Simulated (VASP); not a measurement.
# ZrRh (P4/mmm) in VASP: a series of runs

The runs below take ZrRh through single point, with PBEsol.

All numbers are computed with VASP 6.6.1; they aren't measurements. Logs are shortened: lines on timing, memory, paths and dates and some standing lists are left out, and cuts for length are marked.

## Step 1: The cell of the first run

It takes space group P4/mmm (No. 123, tetragonal). Conventional cell: a = 3.213 Å, b = 3.213 Å, c = 3.295 Å, α = 90.00°, β = 90.00°, γ = 90.00°. Around Zr (site symmetry 4/mmm) lie 8 Rh at 2.81 Å and 4 Zr at 3.21 Å. Rh (site symmetry 4/mmm) has 8 Zr at 2.81 Å and 4 Rh at 3.21 Å as nearest neighbours.

## Step 2: Single point, PBEsol (strain -0.025 along x and y, +0.000 along z, atoms carried along)

File INCAR:

```
  PREC = Accurate
  ENCUT = 520
  EDIFF = 1E-6
  ISMEAR = 0
  SIGMA = 0.15
  LREAL = False
  LASPH = True
  NELM = 100
  ALGO = Fast
  ISIF = 2
  LWAVE = False
  LCHARG = False
  GGA = PS
  NBANDS = 20
```

File KPOINTS:

```
Automatic mesh
0
Gamma
  14 14 14
```

File POSCAR:

```
ZrRh
1.0
    3.2126250000      0.0000000000      0.0000000000
    0.0000000000      3.2126250000      0.0000000000
    0.0000000000      0.0000000000      3.2950000000
Zr Rh
1 1
Direct
    0.5000000000      0.5000000000      0.5000000000
    0.0000000000      0.0000000000      0.0000000000
```

Potentials or basis: VASP PAW PBE potentials, release 64 (Zr_sv, Rh_pv).

On the command line:

```bash
cat potpaw_PBE.64/Zr_sv/POTCAR potpaw_PBE.64/Rh_pv/POTCAR > POTCAR
mpirun -np 1 vasp_std > vasp.out
```

OUTCAR:

```text
PREC = Accurate
   ENCUT = 520
   EDIFF = 1E-6
   ISMEAR = 0
   LREAL = False
   LASPH = True
   NELM = 100
   ISIF = 2
   GGA = PS

 ion  position               nearest neighbor table
   1  0.500  0.500  0.500-   2 2.81   2 2.81   2 2.81   2 2.81   2 2.81   2 2.81   2 2.81   2 2.81

   2  0.000  0.000  0.000-   1 2.81   1 2.81   1 2.81   1 2.81   1 2.81   1 2.81   1 2.81   1 2.81

  LATTYP: Found a simple tetragonal cell.
 ALAT       =     3.2126250000
 C/A-ratio  =     1.0256410256

  Lattice vectors:

 A1 = (   3.2126250000,   0.0000000000,   0.0000000000)
 A2 = (   0.0000000000,   3.2126250000,   0.0000000000)
 A3 = (   0.0000000000,   0.0000000000,   3.2950000000)

Analysis of symmetry for initial positions (statically):
=====================================================================
 Subroutine PRICEL returns:
 Original cell was already a primitive cell.

 Routine SETGRP: Setting up the symmetry group for a
 simple tetragonal supercell.

 Subroutine GETGRP returns: Found 16 space group operations
 (whereof 16 operations were pure point group operations)
 out of a pool of 16 trial point group operations.

The static configuration has the point symmetry D_4h.

Analysis of symmetry for dynamics (positions and initial velocities):
=====================================================================
 Subroutine PRICEL returns:
 Original cell was already a primitive cell.

 Routine SETGRP: Setting up the symmetry group for a
 simple tetragonal supercell.

 Subroutine GETGRP returns: Found 16 space group operations
 (whereof 16 operations were pure point group operations)
 out of a pool of 16 trial point group operations.

The dynamic configuration has the point symmetry D_4h.

 Subroutine INISYM returns: Found 16 space group operations
 (whereof 16 operations are pure point group operations),
 and found     1 'primitive' translations

----------------------------------------------------------------------------------------

                                     Primitive cell

  volume of cell :      34.0076

  direct lattice vectors                    reciprocal lattice vectors
     3.212625000  0.000000000  0.000000000     0.311271935  0.000000000  0.000000000
     0.000000000  3.212625000  0.000000000     0.000000000  0.311271935  0.000000000
     0.000000000  0.000000000  3.295000000     0.000000000  0.000000000  0.303490137
[... 81 lines left out ...]
   LASPH  =      T    aspherical Exc in radial PAW
   ENCUT  =  520.0 eV  38.22 Ry    6.18 a.u.   5.97  5.97  6.13*2*pi/ulx,y,z
   NELM   =    100;   NELMIN=  2; NELMDL= -5     # of ELM steps
   EDIFF  = 0.1E-05   stopping-criterion for ELM
   LREAL  =      F    real-space projection
   EDIFFG = 0.1E-04   stopping-criterion for IOM
   NSW    =      0    number of steps for IOM
   IBRION =     -1    ionic relax: 0-MD 1-quasi-New 2-CG
   NFREE  =      0    steps in history (QN), initial steepest desc. (CG)
   ISIF   =      2    stress and relaxation
   ISYM   =      2    0-nonsym 1-usesym 2-fastsym
   POTIM  = 0.5000    time-step for ionic-motion
   TEBEG  =    0.0;   TEEND  =   0.0 temperature during run
   PSTRESS=    0.0 pullay stress
   NELECT =      27.0000    total number of electrons
   NUPDOWN=      -1.0000    fix difference up-down
   EMIN   =  10.00;   EMAX   =-10.00  energy-range for DOS
   EFERMI =   0.00;   METHOD = LEGACY
   ISMEAR =     0;   SIGMA  =   0.15  broadening in eV -4-tet -1-fermi 0-gaus
   EFERMI_NEDOS =   21; number of points for ismear=-14 and -15
   IALGO  =     68    algorithm
   IMIX   =      4    mixing-type and parameters
     AMIX     =   0.40;   BMIX     =  1.00
     AMIX_MAG =   1.60;   BMIX_MAG =  1.00
  volume/ion in A,a.u.               =      17.00       114.75
  Fermi-wavevector in a.u.,A,eV,Ry     =   1.515901  2.864638 31.265599  2.297957
  Thomas-Fermi vector in A             =   2.625363
   LORBIT       =      0    0 simple, 1 ext, 2 COOP (PROOUT), +10 PAW based schemes
   GGA     = PS    functional components
   LHFCALC =     F    Hartree Fock is set to
   AEXX    =    0.0000 exact exchange contribution
   IVDW    =     0    specifies the selected vdW correction
   LEPSILON=     F    determine dielectric tensor
   LRPA    =     F    only Hartree local field effects (RPA)
 non-spin polarized calculation
 RMM-DIIS sequential band-by-band and
 Gauss-broadening in eV      SIGMA  =   0.15
  energy-cutoff  :      520.00
  volume of cell :       34.01
 maximum number of plane-waves:       940
 NGX is ok and might be reduce to    24
   NGX = 11   NGY = 11   NGZ = 13

 number of electron      26.9999998 magnetization

 Free energy of the ion-electron system (eV)
  ---------------------------------------------------
  ext. energy  EPLUGINS =         0.00000000
  ---------------------------------------------------
  free energy    TOTEN  =       -18.72057742 eV

  energy without entropy =      -18.69828661  energy(sigma->0) =      -18.70943201

 E-fermi :  11.3683     XC(G=0): -12.8171

 val. band max:       11.3589504699   @ k =   0.5000   0.0000   0.2143
 cond. band min:      11.3707804630   @ k =   0.2143   0.0000   0.5000
 fundamental gap:      0.0118299931
 Fermi energy:        11.3682986077

 k-point     1 :       0.0000    0.0000    0.0000
  band No.  band energies     occupation
      1     -37.7256      2.00000
      2     -35.2226      2.00000
      3     -35.2226      2.00000
      4     -35.2215      2.00000
      5     -15.6004      2.00000
      6     -15.5538      2.00000
[... 541 lines left out ...]
     19      17.3974      0.00000
     20      22.2804      0.00000

 [... further k-points ...]

------------------------ aborting loop because EDIFF is reached ----------------------------------------

  FORCE on cell =-STRESS in cart. coord.  units (eV):
  Direction    XX          YY          ZZ          XY          YZ          ZX
  --------------------------------------------------------------------------------------
  -------------------------------------------------------------------------------------
  Total        0.5148301      0.5148301      0.5623551      0.0000000     -0.0000000      0.0000000
  in kB       24.2548762     24.2548762     26.4938896      0.0000000     -0.0000000      0.0000000
  external PRESSURE =      25.0012140 kB  Pullay stress =       0.0000000 kB

 VOLUME and BASIS-vectors are now :
 -----------------------------------------------------------------------------
  energy-cutoff  :      520.00
  volume of cell :       34.01
      direct lattice vectors                 reciprocal lattice vectors
     3.212625000  0.000000000  0.000000000     0.311271935  0.000000000  0.000000000
     0.000000000  3.212625000  0.000000000     0.000000000  0.311271935  0.000000000
     0.000000000  0.000000000  3.295000000     0.000000000  0.000000000  0.303490137

 POSITION                                       TOTAL-FORCE (eV/Angst)
 -----------------------------------------------------------------------------------
      1.60631      1.60631      1.64750         0.000000      0.000000      0.000000
      0.00000      0.00000      0.00000         0.000000      0.000000      0.000000
 -----------------------------------------------------------------------------------
    total drift:                                0.000000      0.000000     -0.000000

  FREE ENERGIE OF THE ION-ELECTRON SYSTEM (eV)
  ---------------------------------------------------
  free  energy   TOTEN  =       -18.7205774228 eV

  energy  without entropy=      -18.6982866066  energy(sigma->0) =      -18.70943201
```

stdout:

```text
POSCAR found type information on POSCAR ZrRh
 POSCAR found :  2 types and       2 ions
 scaLAPACK will be used
 -----------------------------------------------------------------------------
|                                                                             |
|                                                                             |
|     You enforced a specific xc type in the INCAR file but a different       |
|     I HOPE YOU KNOW WHAT YOU ARE DOING!                                     |
|                                                                             |
 -----------------------------------------------------------------------------

 LDA part: xc-table for (Slater+PW92), standard interpolation
 POSCAR, INCAR and KPOINTS ok, starting setup
 FFT: planning ... GRIDC
 FFT: planning ... GRID_SOFT
 FFT: planning ... GRID
 WAVECAR not read
 entering main loop
WARNING in EDDRMM: call to ZHEGV failed, returncode =   8  4     10
WARNING in EDDRMM: call to ZHEGV failed, returncode =   6  3     15
WARNING in EDDRMM: call to ZHEGV failed, returncode =   6  3      9
WARNING in EDDRMM: call to ZHEGV failed, returncode =   6  3     14
WARNING in EDDRMM: call to ZHEGV failed, returncode =   6  3     11
```

It took 80 s on 1 thread of Intel Xeon 6975P-C (Granite Rapids), shared host; peak memory 0.29 GiB.

What came out:

```yaml
Free_energy: -18.7206 eV
Pressure: 2.5 GPa
Band_gap_on_the_k_mesh: none (metal or under the smearing width)
```

Stress tensor (GPa, compression positive):
```
2.43 0.00 0.00
0.00 2.43 0.00
0.00 0.00 2.65
```

Levels at points of the mesh, in eV from the Fermi level:
```csv
k point,band 10,band 11,band 12,band 13,band 14,band 15,band 16,band 17
"(0.00, 0.00, 0.00)",-5.25,-2.52,-2.52,-2.36,0.96,1.25,4.39,4.39
"(0.50, 0.00, 0.00)",-3.60,-2.63,-2.53,-1.93,-1.32,0.35,0.57,0.87
"(0.50, 0.50, 0.00)",-3.89,-3.89,-1.00,-0.12,1.35,1.35,2.04,4.24
"(0.00, 0.00, 0.50)",-3.72,-2.49,-2.49,-1.86,-1.44,0.01,0.94,0.94
"(0.50, 0.00, 0.50)",-3.68,-3.67,-1.11,-0.34,1.14,1.22,1.66,4.20
"(0.50, 0.50, 0.50)",-3.36,-2.42,-2.28,-2.28,-1.05,-0.95,4.89,5.13
```

Caveat: the PAW data sets were made with another functional, which shifts forces and pressure a little.

## Step 3: Single point, PBEsol (strain -0.025 along x and y, -0.050 along z, atoms carried along)

File INCAR:

```
SYSTEM = ZrRh
PREC = Accurate
ENCUT = 520
EDIFF = 1E-7
ISMEAR = 0
SIGMA = 0.15
LREAL = .False.
LASPH = .True.
NELM = 100
ALGO = Fast
ISIF = 2
LWAVE = .False.
LCHARG = .False.
GGA = PS
NBANDS = 20
```

File KPOINTS:

```
regular mesh
0
Gamma
  14 14 14
  0 0 0
```

Changes to POSCAR since step 2:

```diff
@@ -4,3 +4,3 @@
     0.0000000000      3.2126250000      0.0000000000
-    0.0000000000      0.0000000000      3.2950000000
+    0.0000000000      0.0000000000      3.1302500000
 Zr Rh
```

Potentials or basis: VASP PAW PBE potentials, release 64 (Zr_sv, Rh_pv).

On the command line:

```bash
cat potpaw_PBE.64/Zr_sv/POTCAR potpaw_PBE.64/Rh_pv/POTCAR > POTCAR
mpirun -np 1 vasp_std > vasp.out
```

Run time: 76 s. Hardware: 1 thread of Intel Xeon 6975P-C (Granite Rapids), shared host; peak memory 0.28 GiB.

The run converged. Its results:

```yaml
Free_energy: -18.6368 eV
Pressure: 13.4 GPa
Band_gap_on_the_k_mesh: none (metal or under the smearing width)
```

Stress tensor (GPa, compression positive):
```
13.33  0.00  0.00
 0.00 13.33  0.00
 0.00  0.00 13.52
```

Levels at points of the mesh, in eV from the Fermi level:
```csv
k point,band 11,band 12,band 13,band 14,band 15,band 16
"(0.00, 0.00, 0.00)",-2.76,-2.57,-2.57,0.99,1.32,4.67
"(0.50, 0.00, 0.00)",-2.73,-2.62,-2.01,-1.58,0.21,0.70
"(0.50, 0.50, 0.00)",-3.86,-1.19,-0.47,1.26,1.26,1.61
"(0.00, 0.00, 0.50)",-2.78,-2.78,-2.10,-1.45,0.59,0.62
"(0.50, 0.00, 0.50)",-4.10,-1.11,-0.17,1.40,1.49,2.02
"(0.50, 0.50, 0.50)",-2.56,-2.56,-2.39,-1.11,-1.00,5.20
```

Caveat: the PAW data sets were made with another functional, which shifts forces and pressure a little.

## Step 4: Single point, PBEsol (strain -0.050 along x and y, -0.050 along z, atoms carried along)

File INCAR:

```
  PREC = Accurate
  ENCUT = 520
  EDIFF = 1E-6
  ISMEAR = 0
  SIGMA = 0.15
  LREAL = False
  LASPH = True
  NELM = 100
  ALGO = Normal
  ISIF = 2
  LWAVE = False
  LCHARG = False
  GGA = PS
  NBANDS = 20
```

File KPOINTS:

```
Automatic mesh
0
Gamma
  14 14 14
```

File POSCAR:

```
ZrRh
1.0
    3.1302500000      0.0000000000      0.0000000000
    0.0000000000      3.1302500000      0.0000000000
    0.0000000000      0.0000000000      3.1302500000
Zr Rh
1 1
Direct
    0.5000000000      0.5000000000      0.5000000000
    0.0000000000      0.0000000000      0.0000000000
```

On the command line:

```bash
cat potpaw_PBE.64/Zr_sv/POTCAR potpaw_PBE.64/Rh_pv/POTCAR > POTCAR
mpirun -np 1 vasp_std > vasp.out
```

Wall time 18 s (1 thread of Intel Xeon 6975P-C (Granite Rapids), shared host); peak memory 0.18 GiB.

Results (log left out):

```yaml
Free_energy: -18.4332 eV
Pressure: 26.8 GPa
Band_gap_on_the_k_mesh: none (metal or under the smearing width)
```

Levels at points of the mesh, in eV from the Fermi level:
| k point | band 10 | band 11 | band 12 | band 13 | band 14 | band 15 | band 16 | band 17 |
| --- | --- | --- | --- | --- | --- | --- | --- | --- |
| (0.00, 0.00, 0.00) | -6.12 | -2.85 | -2.85 | -2.85 | 1.18 | 1.18 | 4.94 | 4.94 |
| (0.50, 0.00, 0.00) | -3.87 | -2.90 | -2.90 | -2.21 | -1.76 | 0.43 | 0.74 | 0.74 |
| (0.50, 0.50, 0.00) | -4.35 | -4.35 | -1.20 | -0.30 | 1.53 | 1.53 | 1.96 | 4.82 |
| (0.50, 0.50, 0.50) | -3.73 | -2.71 | -2.71 | -2.71 | -1.13 | -1.13 | 5.63 | 5.63 |

Caveat: so large a pressure means that the cell lies far from this level's equilibrium, or that cutoff or potentials fall short; the potentials were made for another functional, which shifts forces and pressure.

## Step 5: Single point, PBEsol (strain -0.025 along x and y, +0.050 along z, atoms carried along)

File INCAR:

```
PREC     = Accurate       # precision mode
ENCUT    = 520            # plane-wave cutoff, eV
EDIFF    = 1E-6           # SCF threshold, eV
ISMEAR   = 0              # smearing method
SIGMA    = 0.15           # smearing width, eV
LREAL    = False          # projectors in reciprocal space
LASPH    = True           # aspherical terms in the spheres
NELM     = 100            # most SCF steps
ALGO     = Fast           # electronic algorithm
ISIF     = 2              # what is computed and relaxed
LWAVE    = False          # write WAVECAR
LCHARG   = False          # write CHGCAR
GGA      = PS             # functional
NBANDS   = 20             # bands
```

File KPOINTS:

```
regular mesh
0
Gamma
  14 14 14
```

File POSCAR:

```
ZrRh
1.0
    3.2126250000      0.0000000000      0.0000000000
    0.0000000000      3.2126250000      0.0000000000
    0.0000000000      0.0000000000      3.4597500000
Zr Rh
1 1
Direct
    0.5000000000      0.5000000000      0.5000000000
    0.0000000000      0.0000000000      0.0000000000
```

On the command line:

```bash
cat potpaw_PBE.64/Zr_sv/POTCAR potpaw_PBE.64/Rh_pv/POTCAR > POTCAR
mpirun -np 1 vasp_std > vasp.out
```

Wall time 75 s (1 thread of Intel Xeon 6975P-C (Granite Rapids), shared host); peak memory 0.3 GiB.

Results (log left out):

| Property | Result |
| --- | --- |
| Free energy | -18.6921 eV |
| Pressure | -6.1 GPa |
| Band gap on the k mesh | none (metal or under the smearing width) |

Stress tensor (GPa, compression positive):
```
-5.19  0.00  0.00
 0.00 -5.19  0.00
 0.00  0.00 -7.95
```

Levels at points of the mesh, in eV from the Fermi level:
| k point | band 9 | band 10 | band 11 | band 12 | band 13 | band 14 | band 15 | band 16 | band 17 | band 18 |
| --- | --- | --- | --- | --- | --- | --- | --- | --- | --- | --- |
| (0.00, 0.00, 0.00) | -4.96 | -4.84 | -2.42 | -2.42 | -1.99 | 0.65 | 1.39 | 4.17 | 4.17 | 4.21 |
| (0.50, 0.00, 0.00) | -3.47 | -3.39 | -2.61 | -2.32 | -1.83 | -1.08 | 0.22 | 0.49 | 1.02 | 3.02 |
| (0.50, 0.50, 0.00) | -4.86 | -3.86 | -3.86 | -0.82 | 0.15 | 1.47 | 1.47 | 2.38 | 3.96 | 3.96 |
| (0.00, 0.00, 0.50) | -3.76 | -3.66 | -2.24 | -2.24 | -1.62 | -1.41 | -0.44 | 1.22 | 1.22 | 3.38 |
| (0.50, 0.00, 0.50) | -4.80 | -3.29 | -3.27 | -1.27 | -0.30 | 0.92 | 1.07 | 1.32 | 3.84 | 4.18 |
| (0.50, 0.50, 0.50) | -3.16 | -3.16 | -2.42 | -2.01 | -2.01 | -1.12 | -0.79 | 4.38 | 5.08 | 5.54 |

Caveat: the PAW data sets were made with another functional, which shifts forces and pressure a little.

## Step 6: The runs side by side

| cell | gap on the mesh (eV) | pressure (GPa) |
| --- | --- | --- |
| strain -0.025 along x and y, +0.000 along z, atoms carried along | none | 2.5 |
| strain -0.025 along x and y, -0.050 along z, atoms carried along | none | 13.4 |
| strain -0.050 along x and y, -0.050 along z, atoms carried along | none | 26.8 |
| strain -0.025 along x and y, +0.050 along z, atoms carried along | none | -6.1 |

Alike in all rows: task single point; level PBEsol; potentials or basis VASP PAW PBE potentials, release 64 (Zr_sv, Rh_pv); no spin polarisation; k mesh 14 × 14 × 14; cutoff (eV) 520; smearing gaussian 0.15 eV.

Caveats: the PAW data sets were made with another functional, which shifts forces and pressure a little (some runs); so large a pressure means that the cell lies far from this level's equilibrium, or that cutoff or potentials fall short (some runs); the potentials were made for another functional, which shifts forces and pressure (some runs).

Absolute energies hang on the potentials; compare differences alone.
